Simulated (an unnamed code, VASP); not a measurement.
# Cross-check of GaP between VASP and the unnamed code

Aim: how closely do two programs agree when they are given the same cell, functional and k mesh? The cell is taken from a series of VASP runs on this material, whose earlier steps may have relaxed, scaled or displaced it; both programs get it as it stands.

Program: the unnamed code. Level of theory: plane waves, with VASP 6.6.1 beside it; zone-centre phonons at LDA and relaxation of cell and atoms at r2SCAN with rVV10. Results are calculated unless marked as measured.

## 1. Set-up

Symmetry: F-43m, No. 216, cubic system. Conventional cell: a = 5.392 Å, b = 5.392 Å, c = 5.392 Å, α = 90.00°, β = 90.00°, γ = 90.00°. Ga has 4 P at 2.33 Å nearest. Nearest to P lie 4 Ga at 2.33 Å. Farther neighbours are not listed.

Structure file:

```cif
data_structure
_symmetry_space_group_name_H-M 'P 1'
_symmetry_Int_Tables_number 1
_cell_length_a 3.8130
_cell_length_b 3.8130
_cell_length_c 3.8130
_cell_angle_alpha 60.000
_cell_angle_beta 60.000
_cell_angle_gamma 60.000
_cell_volume 39.20
loop_
_atom_site_label
_atom_site_type_symbol
_atom_site_fract_x
_atom_site_fract_y
_atom_site_fract_z
_atom_site_occupancy
Ga1 Ga 0.00000 0.00000 0.00000 1
P2 P 0.75000 0.75000 0.75000 1
```

## 2. VASP: zone-centre phonons, LDA

Second derivatives magnify differences that forces hide, and they need a tight electronic threshold.

Lines of VASP's logs that name or quote its potential files are left out.

Input file INCAR:

```
SYSTEM = GaP
PREC = Accurate
ENCUT = 450
EDIFF = 1E-08
NELM = 100
ISMEAR = 0
SIGMA = 0.03
LREAL = .FALSE.
ALGO = Normal
GGA = CA
NBANDS = 15
LORBIT = 11
LWAVE = .FALSE.
LCHARG = .FALSE.
KPAR = 4
IBRION = 6
NFREE = 2
POTIM = 0.015
NSW = 1
ISIF = 2
```

Input file POSCAR:

```
GaP
1.0
    0.0000000000      2.6962180289      2.6962180289
    2.6962180289      0.0000000000      2.6962180289
    2.6962180289      2.6962180289      0.0000000000
Ga P
1 1
Direct
    0.0000000000      0.0000000000      0.0000000000
    0.7500000000      0.7500000000      0.7500000000
```

Input file KPOINTS:

```
Automatic mesh
0
Gamma
10 10 10
0 0 0
```

Potentials, in the order of the species: Ga_d and P (LDA family, release 64).

The run is started by

```sh
$ mpirun -np 4 vasp_std
```

Numbers of over 12 decimals in the logs are rounded to 6 here.

What it wrote:

```text
[banner, memory and clock lines left out]
running    4 mpi-ranks, on    1 nodes
 distrk:  each k-point on    1 cores,    4 groups
 distr:  one band on    1 cores,    1 groups

 POSCAR found type information on POSCAR GaP
 POSCAR found :  2 types and       2 ions
 LDA part: xc-table for (Slater(with rela. corr.)+CA(PZ))
 , standard interpolation
 POSCAR, INCAR and KPOINTS ok, starting setup
 FFT: planning ... GRIDC
 FFT: planning ... GRID_SOFT
 FFT: planning ... GRID
 WAVECAR not read
 entering main loop
       N       E                     dE             d eps       ncg     rms          rms(c)
DAV:   1     0.768714154945E+02    0.76871E+02   -0.85155E+03  1434   0.160E+03
DAV:   2    -0.464962906734E+01   -0.81521E+02   -0.77774E+02  1599   0.308E+02
DAV:   3    -0.106901285056E+02   -0.60405E+01   -0.60196E+01  1795   0.682E+01
DAV:   4    -0.107838640549E+02   -0.93736E-01   -0.93715E-01  1758   0.916E+00
DAV:   5    -0.107857474786E+02   -0.18834E-02   -0.18833E-02  1874   0.113E+00    0.449E+00
DAV:   6    -0.105077501396E+02    0.27800E+00   -0.38771E-01  2177   0.113E+01    0.290E+00
DAV:   7    -0.104573080554E+02    0.50442E-01   -0.93154E-02  1815   0.223E+00    0.107E+00
DAV:   8    -0.104526791578E+02    0.46289E-02   -0.12303E-02  1852   0.128E+00    0.211E-01
DAV:   9    -0.104526410281E+02    0.38130E-04   -0.10422E-03  2065   0.420E-01    0.628E-02
DAV:  10    -0.104526382664E+02    0.27617E-05   -0.52484E-05  2202   0.895E-02    0.247E-02
DAV:  11    -0.104526443693E+02   -0.61029E-05   -0.88676E-06  1789   0.440E-02    0.753E-03
DAV:  12    -0.104526441649E+02    0.20434E-06   -0.50886E-07  1873   0.783E-03    0.505E-03
DAV:  13    -0.104526441413E+02    0.23588E-07   -0.20284E-07  1831   0.456E-03    0.915E-04
DAV:  14    -0.104526441405E+02    0.87948E-09   -0.93783E-09  1256   0.119E-03
   1 F= -.10452644E+02 E0= -.10452644E+02  d E =-.704077E-24
[...]
2 F= -.10451463E+02 E0= -.10451463E+02  d E =-.668058E-18
[...]
3 F= -.10451463E+02 E0= -.10451463E+02  d E =-.677555E-18
[...]
4 F= -.10451465E+02 E0= -.10451465E+02  d E =-.676675E-18
 Finite differences progress:
  Degree of freedom:   2/  2
  Displacement:        1/  2
  Total:               3/  4
 bond charge predicted
       N       E                     dE             d eps       ncg     rms          rms(c)
DAV:   1    -0.104498137670E+02    0.16517E-02   -0.25259E-01  5158   0.221E+00    0.176E-01
DAV:   2    -0.104515786532E+02   -0.17649E-02   -0.20677E-02  6847   0.915E-01    0.882E-02
DAV:   3    -0.104514720893E+02    0.10656E-03   -0.42865E-04  6645   0.188E-01    0.309E-02
DAV:   4    -0.104514662499E+02    0.58394E-05   -0.59951E-05  6814   0.720E-02    0.781E-03
DAV:   5    -0.104514653605E+02    0.88944E-06   -0.99706E-06  5830   0.258E-02    0.487E-03
DAV:   6    -0.104514654508E+02   -0.90294E-07   -0.51475E-07  6708   0.586E-03    0.144E-03
DAV:   7    -0.104514654181E+02    0.32646E-07   -0.13186E-07  6419   0.271E-03    0.179E-04
DAV:   8    -0.104514654201E+02   -0.20109E-08   -0.20339E-08  5893   0.912E-04
   5 F= -.10451465E+02 E0= -.10451465E+02  d E =-.676385E-18
 Finite differences progress:
  Degree of freedom:   2/  2
  Displacement:        2/  2
  Total:               4/  4
```

OUTCAR, selected parts (step 2):

```text
ion  position               nearest neighbor table
   1  0.000  0.000  0.000-   2 2.33   2 2.33   2 2.33   2 2.33
   2  0.750  0.750  0.750-   1 2.33   1 2.33   1 2.33   1 2.33

  LATTYP: Found a face centered cubic cell.
 ALAT       =     5.3924360578

 Subroutine GETGRP returns: Found 24 space group operations
 (whereof 24 operations were pure point group operations)

The static configuration has the point symmetry T_d .

 Found     47 irreducible k-points:

   k-points           NKPTS =     47   k-points in BZ     NKDIM =     47   number of bands    NBANDS=     15

   dimension x,y,z NGX =    28 NGY =   28 NGZ =   28
   dimension x,y,z NGXF=    56 NGYF=   56 NGZF=   56

   ENCUT  =  450.0 eV  33.07 Ry    5.75 a.u.   6.60  6.60  6.60*2*pi/ulx,y,z

   NELECT =      18.0000    total number of electrons

 k-points in reciprocal lattice and weights: Automatic mesh
   0.00000000  0.00000000  0.00000000       0.001
   0.10000000  0.00000000  0.00000000       0.008
   0.20000000  0.00000000  0.00000000       0.008
   0.30000000  0.00000000  0.00000000       0.008
   0.40000000  0.00000000  0.00000000       0.008
   0.50000000  0.00000000  0.00000000       0.004
   0.10000000  0.10000000  0.00000000       0.006
   0.20000000  0.10000000  0.00000000       0.024
   0.30000000  0.10000000  0.00000000       0.024
[...]
-0.30000000  0.40000000  0.20000000       0.024
  -0.30000000  0.50000000  0.20000000       0.012

 average (electrostatic) potential at core
       1 -66.2681       2 -84.3165

 E-fermi :   5.0536

 k-point     1 :       0.0000    0.0000    0.0000
  band No.  band energies     occupation
    ...
      5      -9.8154      2.00000
      6      -7.9147      2.00000
      7       4.7930      2.00000
      8       4.8411      2.00000
      9       4.8869      2.00000
     10       6.7453      0.00000
     11       8.5986      0.00000
     12       8.6245      0.00000
     13       8.6529      0.00000
     14      13.4790      0.00000
    ...

 k-point     2 :       0.1000    0.0000    0.0000
  band No.  band energies     occupation
    ...
      5      -9.8154      2.00000
      6      -7.7793      2.00000
      7       3.6474      2.00000
      8       4.6299      2.00000
      9       4.6932      2.00000
     10       7.2755      0.00000
     11       8.8565      0.00000
     12       8.9014      0.00000
     13       8.9835      0.00000
     14      14.1255      0.00000
    ...

 k-point     3 :       0.2000    0.0000    0.0000
  band No.  band energies     occupation
    ...
      5      -9.8148      2.00000
      6      -7.3864      2.00000
      7       1.7772      2.00000
      8       4.2788      2.00000
      9       4.3423      2.00000
     10       7.1230      0.00000
     11       9.3165      0.00000
     12       9.3785      0.00000
     13      10.3866      0.00000
     14      13.7226      0.00000
    ...

  Total       -0.0049891     -0.0022372     -0.0022372      0.0000000     -0.1213841      0.0000000
  in kB       -0.2039087     -0.0914365     -0.0914365      0.0000000     -4.9610948      0.0000000
  external PRESSURE =      -0.1289272 kB  Pullay stress =       0.0000000 kB

  energy-cutoff  :      450.00
  volume of cell :       39.20
      direct lattice vectors                 reciprocal lattice vectors
     0.000000000  2.696218029  2.696218029    -0.185444943  0.185444943  0.185444943
     2.696218029  0.000000000  2.696218029     0.185444943 -0.185444943  0.185444943
     2.696218029  2.696218029  0.000000000     0.185444943  0.185444943 -0.185444943

 POSITION                                       TOTAL-FORCE (eV/Angst)
 -----------------------------------------------------------------------------------
      0.00000      0.00000      0.00000        -0.157199      0.000000      0.000000
      4.02933      4.04433      4.04433         0.157199      0.000000      0.000000
 -----------------------------------------------------------------------------------
    total drift:                               -0.000079     -0.000001     -0.000001

  FREE ENERGIE OF THE ION-ELECTRON SYSTEM (eV)
  ---------------------------------------------------
  free  energy   TOTEN  =       -10.4514654201 eV

  energy  without entropy=      -10.4514654201  energy(sigma->0) =      -10.45146542

 Eigenvectors and eigenvalues of the dynamical matrix
 ----------------------------------------------------

   1 f  =   10.929158 THz    68.669926 2PiTHz  364.557477 cm-1    45.199346 meV
             X         Y         Z           dx          dy          dz
      0.000000  0.000000  0.000000     0.554735    0.000000   -0.000000
      4.044327  4.044327  4.044327    -0.832027   -0.000000   -0.000000

   2 f  =   10.929158 THz    68.669926 2PiTHz  364.557477 cm-1    45.199346 meV
             X         Y         Z           dx          dy          dz
      0.000000  0.000000  0.000000     0.000000    0.554735    0.000000
      4.044327  4.044327  4.044327     0.000000   -0.832027    0.000000

   3 f  =   10.929158 THz    68.669926 2PiTHz  364.557477 cm-1    45.199346 meV
             X         Y         Z           dx          dy          dz
      0.000000  0.000000  0.000000     0.000000    0.000000   -0.554735
      4.044327  4.044327  4.044327     0.000000    0.000000    0.832027

   4 f/i=    0.001600 THz     0.010052 2PiTHz    0.053366 cm-1     0.006617 meV
             X         Y         Z           dx          dy          dz
      0.000000  0.000000  0.000000     0.812206    0.178573   -0.026488
      4.044327  4.044327  4.044327     0.541520    0.119060   -0.017660

   5 f/i=    0.001600 THz     0.010052 2PiTHz    0.053366 cm-1     0.006617 meV
             X         Y         Z           dx          dy          dz
      0.000000  0.000000  0.000000    -0.180430    0.806984   -0.092146
      4.044327  4.044327  4.044327    -0.120298    0.538038   -0.061436

   6 f/i=    0.001600 THz     0.010052 2PiTHz    0.053366 cm-1     0.006617 meV
             X         Y         Z           dx          dy          dz
      0.000000  0.000000  0.000000     0.005914    0.095695    0.826484
      4.044327  4.044327  4.044327     0.003943    0.063802    0.551040

 ELASTIC MODULI CONTR FROM IONIC RELAXATION (kBar)
 Direction    XX          YY          ZZ          XY          YZ          ZX
 --------------------------------------------------------------------------------
 XX          -0.0000     -0.0000     -0.0000     -0.0000     -0.0000      0.0000
 YY          -0.0000     -0.0000     -0.0000     -0.0000     -0.0000      0.0000
 ZZ          -0.0000     -0.0000     -0.0000     -0.0000     -0.0000      0.0000
 XY          -0.0000     -0.0000     -0.0000   -255.4111      0.0000      0.0000
 YZ          -0.0000     -0.0000     -0.0000      0.0000   -255.4111      0.0000
 ZX           0.0000      0.0000      0.0000      0.0000      0.0000   -255.4111
 --------------------------------------------------------------------------------

 total charge
# of ion       s       p       d       tot
------------------------------------------
    1        0.877   0.896  10.018  11.791
    2        1.023   1.533   0.000   2.556
--------------------------------------------------
tot          1.900   2.429  10.018  14.347

[... 3 further parts left out ...]
```

The last energy, forces, stress and levels in OUTCAR belong to the last displaced cell, not to the cell of POSCAR.

## 3. The unnamed code: zone-centre phonons, LDA

The unnamed code runs on its default PAW (the set named soft_2) files.

The same cell, functional (in two slightly different forms), mesh and smearing now go to the unnamed code, which takes its cutoff from its data sets.

Input file input.yaml:

```yaml
crystal:
  lattice:
    - [0.0, 2.6962180289, 2.6962180289]
    - [2.6962180289, 0.0, 2.6962180289]
    - [2.6962180289, 2.6962180289, 0.0]
  atoms:
    - { symbol: Ga, position: [0.0, 0.0, 0.0] }
    - { symbol: P, position: [0.75, 0.75, 0.75] }
hamiltonian:
  xc: lda
  pseudopotentials: { kind: paw }
kpoints:
  mp_grid: { grid: [10, 10, 10] }
scf:
  occupations: { method: gaussian, width: 0.03 }
phonons:
  method: dfpt
  qpoints: [[0, 0, 0]]
```

The run is started by

```sh
$ dft run input.yaml --threads 4 --pin off --max-ram 9216MiB --backend cpu --events-out ev --progress --plain --runs-dir out
```

What it wrote:

```text
zone centre: on kpoints.mp_grid the ground state, and the responses unless they are solved on pairs of k-points, stand on 102 of the mesh's 1000 k-points, reduced under 8 symmetry operations, with k and −k counted as one. Each operation leaves every solved displacement unchanged or reverses it
Engine: dft, aarch64-unknown-linux-gnu
Pseudopotentials: kind: paw
Pseudopotential: Ga, paw, valence charge 13, recommended cutoff 420 eV (normal), Ga.paw
Pseudopotential: P, paw, valence charge 5, recommended cutoff 420 eV (normal), P.paw
Functional definition: SPW92
  exchange = slater_x
  correlation = pw_c
Crystal: 2 atoms, lattice volume = 39.201 Å³
Basis set: ecut = 420 eV, 749 PW (Γ), exchange–correlation on 54×54×54 points (8 copies of the dense FFT grid, shifted against one another)
Bands: 13, of which v1, the nominal top of the filled ones, is band 9 counted from 1 (8 counted from 0)
Symmetry: 24 space group operations
k-points: 102 of 1000 (irreducible under 8 space group operations, time reversal used)
Non-local potential: Ga, projectors of the file, l = 0: 2, l = 1: 2, l = 2: 3, l = 3: 1
Non-local potential: P, projectors of the file, l = 0: 2, l = 1: 2, l = 2: 2
PAW form: soft (Blöchl's): semilocal exchange-correlation on the pseudo side does not see the compensation charge
PAW frozen core: Ga, regenerated for the run's functional, and the local potential with it (the file was generated under x = pbe(κ = 0.804, μ = 0.219515), c = pbe(β = 0.066725))
PAW frozen core: P, regenerated for the run's functional, and the local potential with it (the file was generated under x = pbe(κ = 0.804, μ = 0.219515), c = pbe(β = 0.066725))
PAW one-centre angular grid: Ga, 590 points (default); XC on 64 Gauss nodes
PAW one-centre angular grid: P, 110 points (default); XC on 64 Gauss nodes
Initial density: superposition of atomic densities (neutral atoms: chi_scale 0, normalization atom), corrected by the library's trained network
Initial wavefunctions: pseudopotential atomic-orbital guess
Functional: x = slater, c = lda
SCF iter   1: F=—  HF=-4433.774036 eV  |F-HF|=—  |Δ(HF+E_count)|=         —  Δρ=6.46e-3  dr2=1.61e-2  ethr=1.77e-3  ⟨swp⟩=6.3  Hψ=8951  notcnv=0
preconditioner: auto → none  [insulator: Δε(μ)=1.346 eV  Ē_g=15.642 eV  σ=0.030 eV  W_gap=1.00  n_scr=14 (ndim 8)  ℏωp=25.2 eV  f_vac=0.009  D(μ)=0.00/eV (n_scr^D=0)  ε∞_Penn≈3.6]
SCF iter   2: F=—  HF=-4433.768402 eV  |F-HF|=—  |Δ(HF+E_count)|=   5.63e-3  Δρ=3.08e-3  dr2=1.58e-3  ethr=8.96e-5  ⟨swp⟩=3.0  Hψ=2949  notcnv=0
SCF iter   3: F=—  HF=-4433.768004 eV  |F-HF|=—  |Δ(HF+E_count)|=   3.98e-4  Δρ=9.75e-4  dr2=2.73e-4  ethr=8.76e-6  ⟨swp⟩=2.0  Hψ=2639  notcnv=0
SCF iter   4: F=—  HF=-4433.767904 eV  |F-HF|=—  |Δ(HF+E_count)|=   1.00e-4  Δρ=3.75e-4  dr2=2.42e-5  ethr=1.52e-6  ⟨swp⟩=2.0  Hψ=2219  notcnv=0
SCF iter   5: F=—  HF=-4433.767901 eV  |F-HF|=—  |Δ(HF+E_count)|=   3.49e-6  Δρ=1.98e-5  dr2=9.62e-8  ethr=1.34e-7  ⟨swp⟩=2.9  Hψ=2277  notcnv=0
SCF iter   6: F=—  HF=-4433.767899 eV  |F-HF|=—  |Δ(HF+E_count)|=   1.24e-6  Δρ=4.06e-6  dr2=6.15e-9  ethr=5.34e-10  ⟨swp⟩=2.5  Hψ=2315  notcnv=0
SCF iter   7: F=—  HF=-4433.767899 eV  |F-HF|=—  |Δ(HF+E_count)|=   1.61e-9  Δρ=4.31e-7  dr2=8.11e-11  ethr=3.41e-11  ⟨swp⟩=2.1  Hψ=2250  notcnv=0
SCF iter   8: F=-4433.767899 eV  HF=-4433.767899 eV  |F-HF|=5.46e-12  |Δ(HF+E_count)|=  1.27e-11  Δρ=1.09e-7  dr2=2.34e-12  ethr=1.00e-12  ⟨swp⟩=8.3  Hψ=7832  notcnv=0
SCF 1 converged in 8 iterations: F = -4433.767899 eV  dr2 = 2.34e-12
  greatest PAW one-centre occupation: 0.994 electrons in one spin orbital (limit 2), on the Ga atom at site 0 (counted from 0), in its partial waves of l = 2
DFPT response loops at Γ: preconditioner auto → none (the input reference at scf.mixing.eps_inf says where Resta's filter doesn't serve); β = 0.50; Broyden in place of MSR1
SCF converged after 8 iterations
Free energy (F): -4433.767899 eV
Harris-Foulkes:  -4433.767899 eV  (|F-HF|=5.46e-12)
Internal energy: -4433.767899 eV  (E = F + TS)
E sigma→0 (E₀):  -4433.767899 eV
Fermi energy:    7.952025 eV
--- Per-component energies (eV) ---
  E_band       = -58.488148
  E_kinetic    = 187.661203
  E_local      = -2184.290248  (includes V_loc(G=0)·N_el)
  E_nonlocal   = 462.034349
  E_hartree    = 1009.175585
  E_xc         = -130.650083
  E_vxc        = -120.333996  (∫ρ·V_xc dr)
  E_paw        = -2452.765347  (= ΣΔE_a)
  E_vpaw       = -421.910427  (= ΣTr[D̂ρ^β])
  E_aug_tail   = -0.000126  (compensation charges beyond the density's cutoff)
  E_ewald      = -1326.779064
  E_core_change = 1.845831  (= ΣΔE_core)
  E_smearing   = -0.000000  (= −TS)
  E_closure    = -0.000000  (closes the sum)
  Σ components = -4433.767899   (vs F -4433.767899, Δ=0.00e0)
--- Band table (eV; the first three rows and the last of 102) ---
  k-point 0: bands = [... 5 lower, -5.5130, 7.2520, 7.2520, 7.2520, 9.1282, 11.0302, 11.0302, 11.0302]
  k-point 1: bands = [... 5 lower, -5.3774, 6.0288, 7.0862, 7.0862, 9.6729, 11.2794, 11.2794, 11.3882]
  k-point 2: bands = [... 5 lower, -4.9837, 4.1584, 6.7310, 6.7310, 9.5335, 11.7548, 11.7548, 12.7802]
  k-point 101: bands = [... 5 lower, -2.2657, 0.4440, 3.5575, 3.6848, 11.2200, 11.4595, 14.0097, 14.0282]
--- Phonons (Γ-DFPT): 2 representative perturbations + reference, on 102 of 1000 k-points (Σ response iterations 6) ---
  k mesh reduced under 8 symmetry operations, with k and −k counted as one. Each operation leaves every solved displacement unchanged or reverses it
  ASR residual: 1.786e-5 → 0.000e0 eV/Å²; symmetrization residual: 3.103e-6 eV/Å²
  ASR residual per site (eV/Å²): 1.73e-5 1.79e-5
  Γ frequencies (cm⁻¹): 0.00 0.00 0.00 364.50 364.50 364.50
  non-analytic LO–TO correction: not included (Born effective charges unavailable; polar crystals: no LO–TO splitting at Γ)
--- Phonons (arbitrary-q DFPT): 1 explicit q-point ---
  q = [0, 0, 0] (of the zone-centre solve; hermiticity 5.92e-7, symmetrization 2.60e-13): -0.00 0.00 0.00 364.50 364.50 364.50
  sum rule: each row above includes the acoustic sum rule's correction from the zone centre's row sums; it moved no ω² by more than (0.40 cm⁻¹)²
```

Elapsed: 5.7 s, on 4 threads of Arm Neoverse V1, shared host; peak memory 0.45 GiB.

Reading the cycles: dr2 is the Hartree energy of the density residual (eV), the measure of convergence; HF is the Harris–Foulkes estimate of the energy, which meets the free energy F at convergence.

## 4. Side by side

Known differences besides the potentials themselves: the two LDA forms differ slightly; the cutoff is 420 eV in the unnamed code and 450 eV in VASP; VASP's log shows a relativistic correction to its local exchange, the unnamed code's none; VASP uses finite displacements, the unnamed code perturbation theory. Total energies have different zeros and are not compared.

Both answers:

```csv
quantity,unnamed code,VASP,difference
optical mode 1 to 3 (cm⁻¹),364.5,364.6,-0.02 %
```

Modes are paired by rising frequency and degeneracy, not by their patterns, so a pair may still set unlike modes beside each other.

[end of part 1 of 2]

[Lines on the potential files, build, host, timing and source positions are cut from VASP's logs without a mark.]

[Logs are printed without paths, hosts, clocks, repeated set-up lines and the standing remarks that a program may print on its own settings, such as how far it seeks lower states.]

[Hosts, paths, dates, database ids (printed as entryN), source tags and the programs' standing remarks are cut or masked in the printed files.]
